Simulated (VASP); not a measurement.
# CaYAlO4 (I4mm) in VASP: notebook, part 2 of 2

VASP 6.6.1. Earlier steps stand in the parts before.

## (3) Single point, PBEsol

INCAR reads:

```
ALGO     = Normal         # electronic algorithm
EDIFF    = 1E-6           # SCF threshold, eV
ENCUT    = 520            # plane-wave cutoff, eV
GGA      = PS             # functional
ISIF     = 2              # what is computed and relaxed
ISMEAR   = 0              # smearing method
LASPH    = T              # aspherical terms in the spheres
LCHARG   = T              # write CHGCAR
LELF     = T              # ELF
LREAL    = F              # projectors in reciprocal space
LVHAR    = T            
LWAVE    = F              # write WAVECAR
NBANDS   = 33             # bands
NELM     = 80             # most SCF steps
PREC     = Accurate       # precision mode
SIGMA    = 0.01           # smearing width, eV
```

KPOINTS reads:

```
k-points
0
Gamma
  8 8 8
```

POSCAR reads:

```
CaYAlO4
1.0
    6.4892910000      0.0000000000      0.0000000000
    4.3996566286      4.7701068367      0.0000000000
   -5.4444737186     -2.3850533764      2.6038671245
Ca Y Al O
1 1 1 4
Direct
    0.6437590000      0.6437590000      0.0000000000
    0.3586090000      0.3586090000      0.0000000000
    0.0053300000      0.0053300000      0.0000000000
    0.8326950000      0.8326950000      0.0000000000
    0.1701880000      0.1701880000      0.0000000000
    0.9947090000      0.4947090000      0.5000000000
    0.4947090000      0.9947090000      0.5000000000
```

Potentials or basis: VASP PAW PBE potentials, release 64 (Ca_sv, Y_sv, Al, O).

Command:

```
$ cat potpaw_PBE.64/Ca_sv/POTCAR potpaw_PBE.64/Y_sv/POTCAR potpaw_PBE.64/Al/POTCAR potpaw_PBE.64/O/POTCAR > POTCAR
$ mpirun -np 1 vasp_std > vasp.out
```

OUTCAR:

```text
EDIFF = 1E-6
   ENCUT = 520
   GGA = PS
   ISIF = 2
   ISMEAR = 0
   LASPH = T
   LREAL = F
   NELM = 80
   PREC = Accurate

 ion  position               nearest neighbor table
   1  0.644  0.644  0.000-   4 2.25   7 2.56   6 2.56   6 2.56   7 2.56   3 3.08   3 3.08   3 3.08
                             3 3.08   2 3.39   2 3.65   2 3.65   2 3.65   2 3.65
   2  0.359  0.359  0.000-   5 2.24   6 2.45   7 2.45   6 2.45   7 2.45   4 2.62   4 2.62   4 2.62
                             4 2.62   3 3.13   3 3.13   3 3.13   3 3.13   1 3.39   1 3.65   1 3.65
   3  0.005  0.005  0.000-   7 1.85   6 1.85   7 1.85   6 1.85   5 1.96   4 2.05   1 3.08   1 3.08
                             1 3.08   1 3.08   2 3.13   2 3.13   2 3.13   2 3.13
   4  0.833  0.833  0.000-   3 2.05   1 2.25   2 2.62   2 2.62   2 2.62   2 2.62
   5  0.170  0.170  0.000-   3 1.96   2 2.24
   6  0.995  0.495  0.500-   3 1.85   3 1.85   2 2.45   2 2.45   1 2.56   1 2.56
   7  0.495  0.995  0.500-   3 1.85   3 1.85   2 2.45   2 2.45   1 2.56   1 2.56

  LATTYP: Found a body centered tetragonal cell.
 ALAT       =     3.6824240334
 C/A-ratio  =     3.2282917843

  Lattice vectors:

 A1 = (   6.4892910000,   0.0000000000,   0.0000000000)
 A2 = (   4.3996566286,   4.7701068367,   0.0000000000)
 A3 = (  -5.4444737186,  -2.3850533764,   2.6038671245)

Analysis of symmetry for initial positions (statically):
=====================================================================
 Subroutine PRICEL returns:
 Original cell was already a primitive cell.

 Routine SETGRP: Setting up the symmetry group for a
 body centered tetragonal supercell.

 Subroutine GETGRP returns: Found  8 space group operations
 (whereof  8 operations were pure point group operations)
 out of a pool of 16 trial point group operations.

The static configuration has the point symmetry C_4v.

Analysis of symmetry for dynamics (positions and initial velocities):
=====================================================================
 Subroutine PRICEL returns:
 Original cell was already a primitive cell.
[... 142 lines left out ...]
   LORBIT       =      0    0 simple, 1 ext, 2 COOP (PROOUT), +10 PAW based schemes
   GGA     = PS    functional components
   LHFCALC =     F    Hartree Fock is set to
   AEXX    =    0.0000 exact exchange contribution
   IVDW    =     0    specifies the selected vdW correction
   LEPSILON=     F    determine dielectric tensor
   LRPA    =     F    only Hartree local field effects (RPA)
 non-spin polarized calculation
 Gauss-broadening in eV      SIGMA  =   0.01
  energy-cutoff  :      520.00
  volume of cell :       80.60
 maximum number of plane-waves:      2188
   NGX = 25   NGY = 25   NGZ = 25

 number of electron      47.9999997 magnetization

 Free energy of the ion-electron system (eV)
  ---------------------------------------------------
  ext. energy  EPLUGINS =         0.00000000
  ---------------------------------------------------
  free energy    TOTEN  =       -56.90599842 eV

  energy without entropy =      -56.90599842  energy(sigma->0) =      -56.90599842

 E-fermi :   3.9339     XC(G=0): -11.4229

 val. band max:        3.8711375890   @ k =   0.5000   0.5000   0.0000
 cond. band min:       7.3379912579   @ k =   0.5000   0.5000   0.5000
 fundamental gap:      3.4668536689
 Fermi energy:         3.9339346523

 k-point     1 :       0.0000    0.0000    0.0000
  band No.  band energies     occupation
      1     -36.6342      2.00000
      2     -33.9621      2.00000
      3     -17.1415      2.00000
      4     -16.5834      2.00000
      5     -16.5834      2.00000
      6     -15.3424      2.00000
[... 853 lines left out ...]
     32      11.9021      0.00000
     33      12.0235      0.00000

 [... further k-points ...]

------------------------ aborting loop because EDIFF is reached ----------------------------------------

  FORCE on cell =-STRESS in cart. coord.  units (eV):
  Direction    XX          YY          ZZ          XY          YZ          ZX
  --------------------------------------------------------------------------------------
  -------------------------------------------------------------------------------------
  Total       -3.2530029     -3.0215935     -2.9666397     -0.1254470     -0.0000000     -0.0000001
  in kB      -64.6622577    -60.0623680    -58.9700108     -2.4935998     -0.0000010     -0.0000022
  external PRESSURE =     -61.2315455 kB  Pullay stress =       0.0000000 kB

 VOLUME and BASIS-vectors are now :
 -----------------------------------------------------------------------------
  energy-cutoff  :      520.00
  volume of cell :       80.60
      direct lattice vectors                 reciprocal lattice vectors
     6.489291000  0.000000000  0.000000000     0.154100040 -0.142132511  0.192022084
     4.399656629  4.770106837  0.000000000     0.000000000  0.209638910  0.192022084
    -5.444473719 -2.385053376  2.603867124     0.000000000  0.000000000  0.384044174

 POSITION                                       TOTAL-FORCE (eV/Angst)
 -----------------------------------------------------------------------------------
      7.00986      3.07080      0.00000         0.014622      0.006406     -0.000000
      3.90487      1.71060      0.00000         0.077656      0.034019     -0.000000
      0.05804      0.02542      0.00000        -0.028533     -0.012499     -0.000000
      9.06717      3.97204      0.00000         0.050369      0.022065     -0.000000
      1.85317      0.81181      0.00000         0.099829      0.043732     -0.000000
      5.90927      1.16729      1.30193        -0.106972     -0.046861      0.000000
      4.86445      3.55234      1.30193        -0.106972     -0.046861     -0.000000
 -----------------------------------------------------------------------------------
    total drift:                               -0.000416     -0.000182      0.000002

  FREE ENERGIE OF THE ION-ELECTRON SYSTEM (eV)
  ---------------------------------------------------
  free  energy   TOTEN  =       -56.9059984161 eV

  energy  without entropy=      -56.9059984161  energy(sigma->0) =      -56.90599842
```

OSZICAR:

```text
N       E                     dE             d eps       ncg     rms          rms(c)
DAV:   1     0.371872587323E+03    0.37187E+03   -0.24767E+04  3910   0.145E+03
DAV:   2    -0.384793378079E+02   -0.41035E+03   -0.39350E+03  5171   0.381E+02
DAV:   3    -0.634041227946E+02   -0.24925E+02   -0.24790E+02  5626   0.920E+01
DAV:   4    -0.643822594968E+02   -0.97814E+00   -0.97645E+00  6081   0.143E+01
DAV:   5    -0.644035172935E+02   -0.21258E-01   -0.21256E-01  5139   0.183E+00    0.273E+01
DAV:   6    -0.569982425204E+02    0.74053E+01   -0.28475E+01  4986   0.331E+01    0.252E+01
DAV:   7    -0.570165793319E+02   -0.18337E-01   -0.39387E+00  5712   0.106E+01    0.189E+01
DAV:   8    -0.569975443379E+02    0.19035E-01   -0.14883E+00  5309   0.709E+00    0.294E+00
DAV:   9    -0.569101420173E+02    0.87402E-01   -0.61534E-01  4639   0.426E+00    0.893E-01
DAV:  10    -0.569058418096E+02    0.43002E-02   -0.39944E-02  5145   0.134E+00    0.250E-01
DAV:  11    -0.569059977410E+02   -0.15593E-03   -0.29188E-03  5027   0.324E-01    0.107E-01
DAV:  12    -0.569060036881E+02   -0.59471E-05   -0.36090E-04  5618   0.120E-01    0.960E-02
DAV:  13    -0.569060145266E+02   -0.10839E-04   -0.96710E-05  4811   0.697E-02    0.569E-02
DAV:  14    -0.569059985000E+02    0.16027E-04   -0.11303E-04  5614   0.657E-02    0.137E-02
DAV:  15    -0.569059987407E+02   -0.24062E-06   -0.11421E-05  5138   0.191E-02    0.124E-02
DAV:  16    -0.569059984161E+02    0.32453E-06   -0.96411E-07  3630   0.721E-03
   1 F= -.56905998E+02 E0= -.56905998E+02  d E =-.657664E-21
```

Run time: 5.5 min. Hardware: 1 thread of Intel Xeon Platinum 8375C at 2.90GHz (Ice Lake), shared host; peak memory 0.45 GiB.

Results:

```yaml
Free_energy: -56.9060 eV
Pressure: -6.1 GPa
Largest_force: 0.117 eV/Å
Band_gap_on_the_k_mesh: 3.47 eV, indirect (least direct gap 4.02 eV)
```

Forces in eV/Å, atoms in the order of the input:
```
Ca   0.015  0.006  0.000
Y    0.078  0.034  0.000
Al  -0.029 -0.012  0.000
O    0.050  0.022  0.000
O    0.100  0.044  0.000
O   -0.107 -0.047  0.000
O   -0.107 -0.047  0.000
```

Caveat: the PAW data sets were made with another functional, which shifts forces and pressure a little. A k mesh can miss the band edges.

## (4) Single point, PBEsol

INCAR reads:

```
SYSTEM = CaYAlO4
ALGO     = Normal         ! electronic algorithm
EDIFF    = 1E-6           ! SCF threshold, eV
ENCUT    = 520            ! plane-wave cutoff, eV
GGA      = PS             ! functional
ISIF     = 2              ! what is computed and relaxed
ISMEAR   = 0              ! smearing method
LASPH    = .True.         ! aspherical terms in the spheres
LCHARG   = .False.        ! write CHGCAR
LREAL    = .False.        ! projectors in reciprocal space
LWAVE    = .False.        ! write WAVECAR
NBANDS   = 33             ! bands
NELM     = 100            ! most SCF steps
PREC     = Accurate       ! precision mode
SIGMA    = 0.01           ! smearing width, eV
```

KPOINTS reads:

```
k-points
0
Gamma
  8 8 8
  0 0 0
```

POSCAR is that of step 3.

Command:

```
$ cat potpaw_PBE.64/Ca_sv/POTCAR potpaw_PBE.64/Y_sv/POTCAR potpaw_PBE.64/Al/POTCAR potpaw_PBE.64/O/POTCAR > POTCAR
$ mpirun -np 1 vasp_std > vasp.out
```

It took 5.3 min on 1 thread of Intel Xeon Platinum 8375C at 2.90GHz (Ice Lake), shared host; peak memory 0.44 GiB.

Results (log left out):

| Quantity | Value |
| --- | --- |
| Free energy | -56.9060 eV |
| Pressure | -6.1 GPa |
| Largest force | 0.117 eV/Å |
| Band gap on the k mesh | 3.47 eV, indirect (least direct gap 4.02 eV) |

Forces in eV/Å, atoms in the order of the input:
```
Ca   0.015  0.006  0.000
Y    0.078  0.034  0.000
Al  -0.029 -0.012  0.000
O    0.050  0.022  0.000
O    0.100  0.044  0.000
O   -0.107 -0.047  0.000
O   -0.107 -0.047  0.000
```

Stress tensor (GPa, compression positive):
```
-6.47 -0.25  0.00
-0.25 -6.01  0.00
 0.00  0.00 -5.90
```

Levels at points of the mesh, in eV from the valence-band top:
```csv
k point,band 20,band 21,band 22,band 23,band 24,band 25,band 26,band 27,band 28,band 29
"(0.00, 0.00, 0.00)",-1.02,-1.02,-0.38,-0.38,-0.38,4.21,4.34,5.53,5.62,5.95
"(0.50, 0.00, 0.00)",-1.76,-1.44,-1.12,-0.82,-0.52,5.80,6.00,6.83,6.86,7.30
"(0.50, 0.50, 0.00)",-1.58,-1.20,-0.99,-0.13,0.00,5.20,5.77,6.20,7.07,7.33
"(0.50, 0.50, 0.50)",-1.36,-0.84,-0.84,-0.55,-0.55,3.47,4.84,5.55,5.74,6.61
```

Caveat: the PAW data sets were made with another functional, which shifts forces and pressure a little. A k mesh can miss the band edges.
